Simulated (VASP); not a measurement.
# ZrSnTe (P4/nmm) in VASP: further runs, part 2 of 2

VASP 6.6.1. The steps go on from the part before.

## Step 3: Single point, r2SCAN (27.01 Å³/atom)

This run uses another cell than the first one, of 27.01 Å³/atom.

Contents of POSCAR:

```
ZrSnTe
1.0
    4.2205177432      0.0000000000      0.0000000000
    0.0000000000      4.2205177432      0.0000000000
    0.0000000000      0.0000000000      9.0966512526
Zr Sn Te
2 2 2
Direct
    0.5000000000      0.0000000000      0.2607686310
    0.0000000000      0.5000000000      0.7392313690
    0.0000000000      0.0000000000      0.0000000000
    0.5000000000      0.5000000000      0.0000000000
    0.5000000000      0.0000000000      0.6221942471
    0.0000000000      0.5000000000      0.3778057529
```

Contents of INCAR.step1:

```
SYSTEM = ZrSnTe
PREC     = Accurate       ! precision mode
ENCUT    = 520            ! plane-wave cutoff, eV
ISMEAR   = 0              ! smearing method
SIGMA    = 0.1            ! smearing width, eV
LREAL    = .FALSE.        ! projectors in reciprocal space
LASPH    = .TRUE.         ! aspherical terms in the spheres
NELM     = 80             ! most SCF steps
NBANDS   = 41             ! bands
GGA      = PE             ! functional
ALGO     = Normal         ! electronic algorithm
EDIFF    = 1E-4           ! SCF threshold, eV
LWAVE    = .TRUE.         ! write WAVECAR
LCHARG   = .FALSE.        ! write CHGCAR
```

Contents of INCAR.step2:

```
SYSTEM = ZrSnTe
PREC     = Accurate       ! precision mode
ENCUT    = 520            ! plane-wave cutoff, eV
EDIFF    = 1E-6           ! SCF threshold, eV
ISMEAR   = 0              ! smearing method
SIGMA    = 0.1            ! smearing width, eV
LREAL    = .FALSE.        ! projectors in reciprocal space
LASPH    = .TRUE.         ! aspherical terms in the spheres
NELM     = 80             ! most SCF steps
ALGO     = Normal         ! electronic algorithm
ISIF     = 2              ! what is computed and relaxed
LWAVE    = .FALSE.        ! write WAVECAR
LCHARG   = .TRUE.         ! write CHGCAR
METAGGA  = R2SCAN         ! meta-GGA
LMIXTAU  = .TRUE.       
LELF     = .TRUE.         ! ELF
LVHAR    = .TRUE.       
NBANDS   = 41             ! bands
ISTART   = 1
```

Contents of KPOINTS:

```
Automatic mesh
0
G
  10 10 4
  0 0 0
```

Potentials or basis: VASP PAW PBE potentials, release 64 (Zr_sv, Sn_d, Te).

The run is started by

```console
cat potpaw_PBE.64/Zr_sv/POTCAR potpaw_PBE.64/Sn_d/POTCAR potpaw_PBE.64/Te/POTCAR > POTCAR
cp INCAR.step1 INCAR
mpirun -np 1 vasp_std > vasp.out
cp INCAR.step2 INCAR
mpirun -np 1 vasp_std > vasp.out
```

OUTCAR:

```text
SYSTEM = ZrSnTe
   PREC = Accurate
   ENCUT = 520
   EDIFF = 1E-6
   ISMEAR = 0
   LREAL = .FALSE.
   LASPH = .TRUE.
   NELM = 80
   ISIF = 2
   METAGGA = R2SCAN
   ISTART = 1

 ion  position               nearest neighbor table
   1  0.500  0.000  0.261-   6 3.17   6 3.17   6 3.17   6 3.17   4 3.17   3 3.17   3 3.17   4 3.17
                             5 3.29
   2  0.000  0.500  0.739-   5 3.17   5 3.17   5 3.17   5 3.17   4 3.17   4 3.17   3 3.17   3 3.17
                             6 3.29
   3  0.000  0.000  0.000-   4 2.98   4 2.98   4 2.98   4 2.98   2 3.17   1 3.17   1 3.17   2 3.17

   4  0.500  0.500  0.000-   3 2.98   3 2.98   3 2.98   3 2.98   2 3.17   2 3.17   1 3.17   1 3.17

   5  0.500  0.000  0.622-   2 3.17   2 3.17   2 3.17   2 3.17   1 3.29
   6  0.000  0.500  0.378-   1 3.17   1 3.17   1 3.17   1 3.17   2 3.29

  LATTYP: Found a simple tetragonal cell.
 ALAT       =     4.2205177432
 C/A-ratio  =     2.1553401279

  Lattice vectors:

 A1 = (   4.2205177432,   0.0000000000,   0.0000000000)
 A2 = (   0.0000000000,   4.2205177432,   0.0000000000)
 A3 = (   0.0000000000,   0.0000000000,   9.0966512526)

Analysis of symmetry for initial positions (statically):
=====================================================================
 Subroutine PRICEL returns:
 Original cell was already a primitive cell.

 Routine SETGRP: Setting up the symmetry group for a
 simple tetragonal supercell.

 Subroutine GETGRP returns: Found 16 space group operations
 (whereof  8 operations were pure point group operations)
 out of a pool of 16 trial point group operations.

The static configuration has the point symmetry D_2d.
 The point group associated with its full space group is D_4h.

Analysis of symmetry for dynamics (positions and initial velocities):
=====================================================================
 Subroutine PRICEL returns:
 Original cell was already a primitive cell.

 Routine SETGRP: Setting up the symmetry group for a
 simple tetragonal supercell.
[... 131 lines left out ...]
   IALGO  =     38    algorithm
   IMIX   =      4    mixing-type and parameters
     AMIX     =   0.40;   BMIX     =  1.00
     AMIX_MAG =   1.60;   BMIX_MAG =  1.00
  volume/ion in A,a.u.               =      27.01       182.25
  Fermi-wavevector in a.u.,A,eV,Ry     =   1.201150  2.269844 19.629951  1.442761
  Thomas-Fermi vector in A             =   2.336966
   LORBIT       =      0    0 simple, 1 ext, 2 COOP (PROOUT), +10 PAW based schemes
   METAGGA = R2SCAN    functional components
   LHFCALC =     F    Hartree Fock is set to
   AEXX    =    0.0000 exact exchange contribution
   IVDW    =     0    specifies the selected vdW correction
   LEPSILON=     F    determine dielectric tensor
   LRPA    =     F    only Hartree local field effects (RPA)
 non-spin polarized calculation
 Gauss-broadening in eV      SIGMA  =   0.10
  energy-cutoff  :      520.00
  volume of cell :      162.04
 maximum number of plane-waves:      4385
 NGX is ok and might be reduce to    32
   NGX = 15   NGY = 15   NGZ = 33

 number of electron      63.9999987 magnetization

 Free energy of the ion-electron system (eV)
  ---------------------------------------------------
  ext. energy  EPLUGINS =         0.00000000
  ---------------------------------------------------
  free energy    TOTEN  =      -150.19745444 eV

  energy without entropy =     -150.18900747  energy(sigma->0) =     -150.19323095

 E-fermi :   8.3163     XC(G=0): -10.9372

 val. band max:        8.3152502446   @ k =   0.2000   0.1000   0.5000
 cond. band min:       8.3286863981   @ k =   0.4000   0.0000   0.0000
 fundamental gap:      0.0134361535
 Fermi energy:         8.3163111443

 k-point     1 :       0.0000    0.0000    0.0000
  band No.  band energies     occupation
      1     -43.6351      2.00000
      2     -43.6350      2.00000
      3     -20.9438      2.00000
      4     -20.9438      2.00000
      5     -20.9438      2.00000
      6     -20.9438      2.00000
[... 1045 lines left out ...]
     40      10.9583      0.00000
     41      11.1910      0.00000

 [... further k-points ...]
[... 5 lines left out ...]
  --------------------------------------------------------------------------------------
  -------------------------------------------------------------------------------------
  Total       -6.7653896     -6.7653896     -6.7524013      0.0000000      0.0000000     -0.0000000
  in kB      -66.8944959    -66.8944959    -66.7660713      0.0000000      0.0000000     -0.0000000
  external PRESSURE =     -66.8516877 kB  Pullay stress =       0.0000000 kB

 VOLUME and BASIS-vectors are now :
 -----------------------------------------------------------------------------
  energy-cutoff  :      520.00
  volume of cell :      162.04
      direct lattice vectors                 reciprocal lattice vectors
     4.220517743  0.000000000  0.000000000     0.236937755  0.000000000  0.000000000
     0.000000000  4.220517743  0.000000000     0.000000000  0.236937755  0.000000000
     0.000000000  0.000000000  9.096651253     0.000000000  0.000000000  0.109930564

 POSITION                                       TOTAL-FORCE (eV/Angst)
 -----------------------------------------------------------------------------------
      2.11026      0.00000      2.37212         0.000000      0.000000     -0.004519
      0.00000      2.11026      6.72453        -0.000000      0.000000      0.004519
      0.00000      0.00000      0.00000        -0.000000     -0.000000      0.000000
      2.11026      2.11026      0.00000        -0.000000      0.000000      0.000000
      2.11026      0.00000      5.65988         0.000000     -0.000000     -0.011787
      0.00000      2.11026      3.43677        -0.000000     -0.000000      0.011787
 -----------------------------------------------------------------------------------
    total drift:                                0.000000     -0.000000     -0.000000

  FREE ENERGIE OF THE ION-ELECTRON SYSTEM (eV)
  ---------------------------------------------------
  free  energy   TOTEN  =      -150.1974544367 eV

  energy  without entropy=     -150.1890074717  energy(sigma->0) =     -150.19323095
```

OSZICAR.step1:

```text
N       E                     dE             d eps       ncg     rms          rms(c)
DAV:   1     0.739798951296E+03    0.73980E+03   -0.29218E+04  5368   0.184E+03
DAV:   2     0.712021176898E+02   -0.66860E+03   -0.64525E+03  5182   0.551E+02
DAV:   3    -0.266018944851E+02   -0.97804E+02   -0.93626E+02  6322   0.183E+02
DAV:   4    -0.366915459046E+02   -0.10090E+02   -0.99527E+01  8266   0.461E+01
DAV:   5    -0.373244149034E+02   -0.63287E+00   -0.63060E+00  7731   0.109E+01    0.129E+01
DAV:   6    -0.348760308701E+02    0.24484E+01   -0.92810E+00  7546   0.110E+01    0.459E+00
DAV:   7    -0.348494848645E+02    0.26546E-01   -0.10363E+00  7095   0.528E+00    0.273E+00
DAV:   8    -0.348335220403E+02    0.15963E-01   -0.12294E-01  6961   0.213E+00    0.611E-01
DAV:   9    -0.348344561949E+02   -0.93415E-03   -0.10374E-02  7494   0.552E-01    0.382E-01
DAV:  10    -0.348347784827E+02   -0.32229E-03   -0.21458E-03  7035   0.332E-01    0.619E-02
DAV:  11    -0.348347500855E+02    0.28397E-04   -0.23129E-04  5059   0.884E-02
   1 F= -.34834750E+02 E0= -.34829555E+02  d E =-.103910E-01
```

Wall time 14 min (1 thread of Intel Xeon Platinum 8375C at 2.90GHz (Ice Lake), shared host); peak memory 0.55 GiB.

What came out:

```yaml
Free_energy: -150.1975 eV
Pressure: -6.7 GPa
Largest_force: 0.012 eV/Å
Band_gap_on_the_k_mesh: zero (bands 32 and 33 overlap by 0.05 eV)
```

Forces in eV/Å, atoms in the order of the input:
```
Zr   0.000  0.000 -0.005
Zr   0.000  0.000  0.005
Sn   0.000  0.000  0.000
Sn   0.000  0.000  0.000
Te   0.000  0.000 -0.012
Te   0.000  0.000  0.012
```

Caveat: the cell stands under tension; the PAW data sets were made with another functional, which shifts forces and pressure a little; spin-orbit coupling is left out, which moves the levels of the heavy elements.

The gap in the log of VASP goes by the Fermi energy; the results here count the filled bands.